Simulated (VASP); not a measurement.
# BaPtO3 (P1) in VASP: a series of runs, part 2 of 2

VASP 6.6.1. Earlier steps stand in the parts before.

## Step 4: Single point, PBEsol

INCAR reads:

```
SYSTEM = BaPtO3
ALGO     = Normal         ! electronic algorithm
EDIFF    = 1E-6           ! SCF threshold, eV
ENCUT    = 520            ! plane-wave cutoff, eV
GGA      = PS             ! functional
ISIF     = 2              ! what is computed and relaxed
ISMEAR   = 0              ! smearing method
LASPH    = .True.         ! aspherical terms in the spheres
LCHARG   = .True.         ! write CHGCAR
LELF     = .True.         ! ELF
LREAL    = .False.        ! projectors in reciprocal space
LVHAR    = .True.       
LWAVE    = .False.        ! write WAVECAR
NBANDS   = 27             ! bands
NELM     = 80             ! most SCF steps
PREC     = Accurate       ! precision mode
SIGMA    = 0.15           ! smearing width, eV
```

KPOINTS reads:

```
k-points
0
Gamma
  4 4 4
  0 0 0
```

POSCAR reads:

```
BaPtO3
1.0
    4.1538600000      0.0648000000      0.0063100000
    0.0648000000      4.1556500000     -0.0551900000
    0.0063100000     -0.0551900000      4.0721700000
Ba Pt O
1 1 3
Direct
    0.0053600000      0.0159100000      0.0123800000
    0.5127600000      0.4963800000      0.5014100000
    0.4944400000      0.4849800000      0.0550700000
    0.5707400000      0.9975600000      0.5097900000
    0.0130660038      0.5045088023      0.4994421205
```

Potentials or basis: VASP PAW PBE potentials, release 64 (Ba_sv, Pt, O).

Launch:

```console
$ cat potpaw_PBE.64/Ba_sv/POTCAR potpaw_PBE.64/Pt/POTCAR potpaw_PBE.64/O/POTCAR > POTCAR
$ mpirun -np 1 vasp_std > vasp.out
```

OUTCAR:

```text
SYSTEM = BaPtO3
   EDIFF = 1E-6
   ENCUT = 520
   GGA = PS
   ISIF = 2
   ISMEAR = 0
   LASPH = .True.
   LREAL = .False.
   NELM = 80
   PREC = Accurate

 ion  position               nearest neighbor table
   1  0.005  0.016  0.012-   4 2.71   4 2.73   5 2.80   3 2.84   3 2.86   5 2.94   5 2.95   5 2.95
                             3 2.96   4 3.11   4 3.11   3 3.12   2 3.41   2 3.53   2 3.54   2 3.59
   2  0.513  0.496  0.501-   3 1.82   5 2.08   5 2.08   4 2.08   4 2.10   3 2.26   1 3.41   1 3.53
                             1 3.54   1 3.59   1 3.61   1 3.64   1 3.64   1 3.65
   3  0.494  0.485  0.055-   2 1.82   2 2.26   1 2.84   1 2.86   1 2.96   1 3.12
   4  0.571  0.998  0.510-   2 2.08   2 2.10   1 2.71   1 2.73   1 3.11   1 3.11
   5  0.013  0.505  0.499-   2 2.08   2 2.08   1 2.80   1 2.94   1 2.95   1 2.95

  LATTYP: Found a triclinic cell.
 ALAT       =     7.1684464700
 B/A-ratio  =     0.5795356382
 C/A-ratio  =     0.5681215424
 COS(alpha) =     0.0028565691
 COS(beta)  =     0.5542366119
 COS(gamma) =     0.5992277284

  Lattice vectors:

 A1 = (  -4.2249700000,  -4.1652600000,  -4.0232900000)
[... 185 lines left out ...]

 val. band max:        4.2737394752   @ k =   0.0000   0.0000   0.5000
 cond. band min:       4.2924157257   @ k =   0.5000  -0.2500   0.2500
 fundamental gap:      0.0186762505
 Fermi energy:         4.2910616629

 k-point     1 :       0.0000    0.0000    0.0000
  band No.  band energies     occupation
      1     -21.4786      2.00000
      2     -14.3390      2.00000
      3     -13.3497      2.00000
      4     -12.9453      2.00000
      5      -6.7138      2.00000
      6      -6.6231      2.00000
[... 709 lines left out ...]
     26      12.1555      0.00000
     27      12.8498      0.00000

 [... further k-points ...]

------------------------ aborting loop because EDIFF is reached ----------------------------------------

  FORCE on cell =-STRESS in cart. coord.  units (eV):
  Direction    XX          YY          ZZ          XY          YZ          ZX
  --------------------------------------------------------------------------------------
  -------------------------------------------------------------------------------------
  Total       -0.5968655     -2.1039888      2.3635282     -0.8019778      0.7538659      0.0271338
  in kB      -13.6099176    -47.9758242     53.8939245    -18.2869539     17.1898912      0.6187138
  external PRESSURE =      -2.5639391 kB  Pullay stress =       0.0000000 kB

 VOLUME and BASIS-vectors are now :
 -----------------------------------------------------------------------------
  energy-cutoff  :      520.00
  volume of cell :       70.26
      direct lattice vectors                 reciprocal lattice vectors
     4.153860000  0.064800000  0.006310000     0.240799246 -0.003760470 -0.000424094
     0.064800000  4.155650000 -0.055190000    -0.003760470  0.240738289  0.003268546
     0.006310000 -0.055190000  4.072170000    -0.000424094  0.003268546  0.245614271

 POSITION                                       TOTAL-FORCE (eV/Angst)
 -----------------------------------------------------------------------------------
      0.02337      0.06578      0.04957         0.280394     -0.291357     -0.111082
      2.16526      2.06834      2.01767         0.264465      0.360216      3.914448
      2.08561      2.04441      0.20061        -0.107457     -0.002820     -4.284059
      2.43863      4.15436      2.02450        -0.459034     -0.007733      0.160118
      0.09012      2.06984      2.00605         0.021633     -0.058306      0.320574
 -----------------------------------------------------------------------------------
    total drift:                               -0.000216     -0.000059      0.000568

  FREE ENERGIE OF THE ION-ELECTRON SYSTEM (eV)
  ---------------------------------------------------
  free  energy   TOTEN  =       -31.2019058995 eV

  energy  without entropy=      -31.1386231672  energy(sigma->0) =      -31.17026453
```

Wall time 50 s (1 thread of Intel Xeon Platinum 8259CL at 2.50GHz (Skylake/Cascade Lake), shared host); peak memory 0.22 GiB.

Results:

| Item | Value |
| --- | --- |
| Free energy | -31.2019 eV |
| Pressure | -0.3 GPa |
| Largest force | 4.285 eV/Å |
| Band gap on the k mesh | zero (bands 19 and 20 overlap by 1.17 eV) |

Forces on the atoms (eV/Å):
```
Ba   0.280 -0.291 -0.111
Pt   0.264  0.360  3.914
O   -0.107 -0.003 -4.284
O   -0.459 -0.008  0.160
O    0.022 -0.058  0.321
```

Levels at points of the mesh, in eV from the Fermi level:
| k point | band 15 | band 16 | band 17 | band 18 | band 19 | band 20 | band 21 | band 22 | band 23 | band 24 |
| --- | --- | --- | --- | --- | --- | --- | --- | --- | --- | --- |
| (0.00, 0.00, 0.00) | -2.18 | -1.96 | -1.83 | -1.37 | -1.10 | -0.75 | -0.31 | 3.77 | 4.09 | 4.19 |
| (0.50, 0.00, 0.00) | -2.74 | -2.47 | -1.61 | -0.56 | -0.11 | 0.02 | 1.52 | 5.72 | 6.18 | 7.01 |
| (0.00, 0.50, 0.00) | -2.65 | -2.52 | -1.72 | -0.76 | -0.34 | -0.18 | 1.31 | 5.77 | 6.12 | 7.08 |
| (0.50, 0.50, 0.00) | -2.26 | -1.04 | -0.35 | -0.25 | -0.24 | 0.24 | 4.16 | 6.19 | 6.84 | 8.39 |
| (0.00, 0.00, 0.50) | -2.63 | -2.30 | -1.63 | -0.83 | -0.04 | -0.02 | 1.34 | 5.89 | 6.12 | 6.90 |
| (0.50, 0.00, 0.50) | -1.86 | -1.28 | -0.26 | -0.11 | -0.05 | 0.13 | 4.74 | 6.18 | 6.70 | 7.91 |
| (0.00, 0.50, 0.50) | -1.84 | -1.31 | -0.47 | -0.22 | -0.17 | -0.06 | 4.37 | 6.29 | 6.70 | 7.94 |
| (0.50, 0.50, 0.50) | -1.20 | -0.97 | 0.26 | 0.41 | 0.42 | 3.84 | 4.56 | 5.15 | 5.32 | 5.86 |

Caveat: the k points lie up to 0.39 Å⁻¹ apart, too coarse for converged energies and pressures of a metal; the PAW data sets were made with another functional, which shifts forces and pressure a little; spin-orbit coupling is left out, which moves the levels of the heavy elements.
